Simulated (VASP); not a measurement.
Wanted: the native input for a VASP 6.6.1 run.

- Task: single point
- Functional: r2SCAN
- Potentials or basis: VASP PAW PBE potentials, release 64 (Li_sv, Ga_d)
- Cutoff: 520 eV
- k mesh: 12 × 12 × 12
- Occupations: gaussian, width 0.1 eV
- Spin: no spin polarisation
- Dipole correction: no
- Further INCAR settings: ALGO = Normal; EDIFF = 1e-07; NBANDS = 24

The system is LiGa.

```
Li Ga
1.0
     0.00000    3.14500    3.14500
     3.14500    0.00000    3.14500
     3.14500    3.14500    0.00000
Li Ga
2 2
Direct
  0.00000 0.00000 0.00000
  0.25000 0.25000 0.25000
  0.50000 0.50000 0.50000
  0.75000 0.75000 0.75000
```

One way to write it, as run:

POSCAR

```
LiGa
1.0
    0.0000000000      3.1449957508      3.1449957508
    3.1449957508      0.0000000000      3.1449957508
    3.1449957508      3.1449957508      0.0000000000
Li Ga
2 2
Direct
    0.0000000000      0.0000000000      0.0000000000
    0.2500000000      0.2500000000      0.2500000000
    0.5000000000      0.5000000000      0.5000000000
    0.7500000000      0.7500000000      0.7500000000
```

INCAR.step1

```
  PREC = Accurate
  ENCUT = 520
  ISMEAR = 0
  SIGMA = 0.1
  LREAL = F
  LASPH = T
  NELM = 100
  NBANDS = 24
  GGA = PE
  ALGO = Normal
  EDIFF = 1E-4
  LWAVE = T
  LCHARG = F
```

INCAR.step2

```
  PREC = Accurate
  ENCUT = 520
  EDIFF = 1E-7
  ISMEAR = 0
  SIGMA = 0.1
  LREAL = F
  LASPH = T
  NELM = 100
  ALGO = Normal
  ISIF = 2
  LWAVE = F
  LCHARG = F
  METAGGA = R2SCAN
  LMIXTAU = T
  NBANDS = 24
  ISTART = 1
```

KPOINTS

```
regular mesh
0
Gamma
  12 12 12
```

Potentials or basis: VASP PAW PBE potentials, release 64 (Li_sv, Ga_d).

Command:

```console
$ cat potpaw_PBE.64/Li_sv/POTCAR potpaw_PBE.64/Ga_d/POTCAR > POTCAR
$ cp INCAR.step1 INCAR
$ mpirun -np 1 vasp_std > vasp.out
$ cp INCAR.step2 INCAR
$ mpirun -np 1 vasp_std > vasp.out
```

Results of the run:

```yaml
Band_gap_on_the_k_mesh: none (metal or under the smearing width)
```

It took 8.5 min on 1 thread of Intel(R) Xeon(R) Platinum 8375C CPU @ 2.90GHz (Ice Lake) (shared host), peak memory 0.27 GiB.
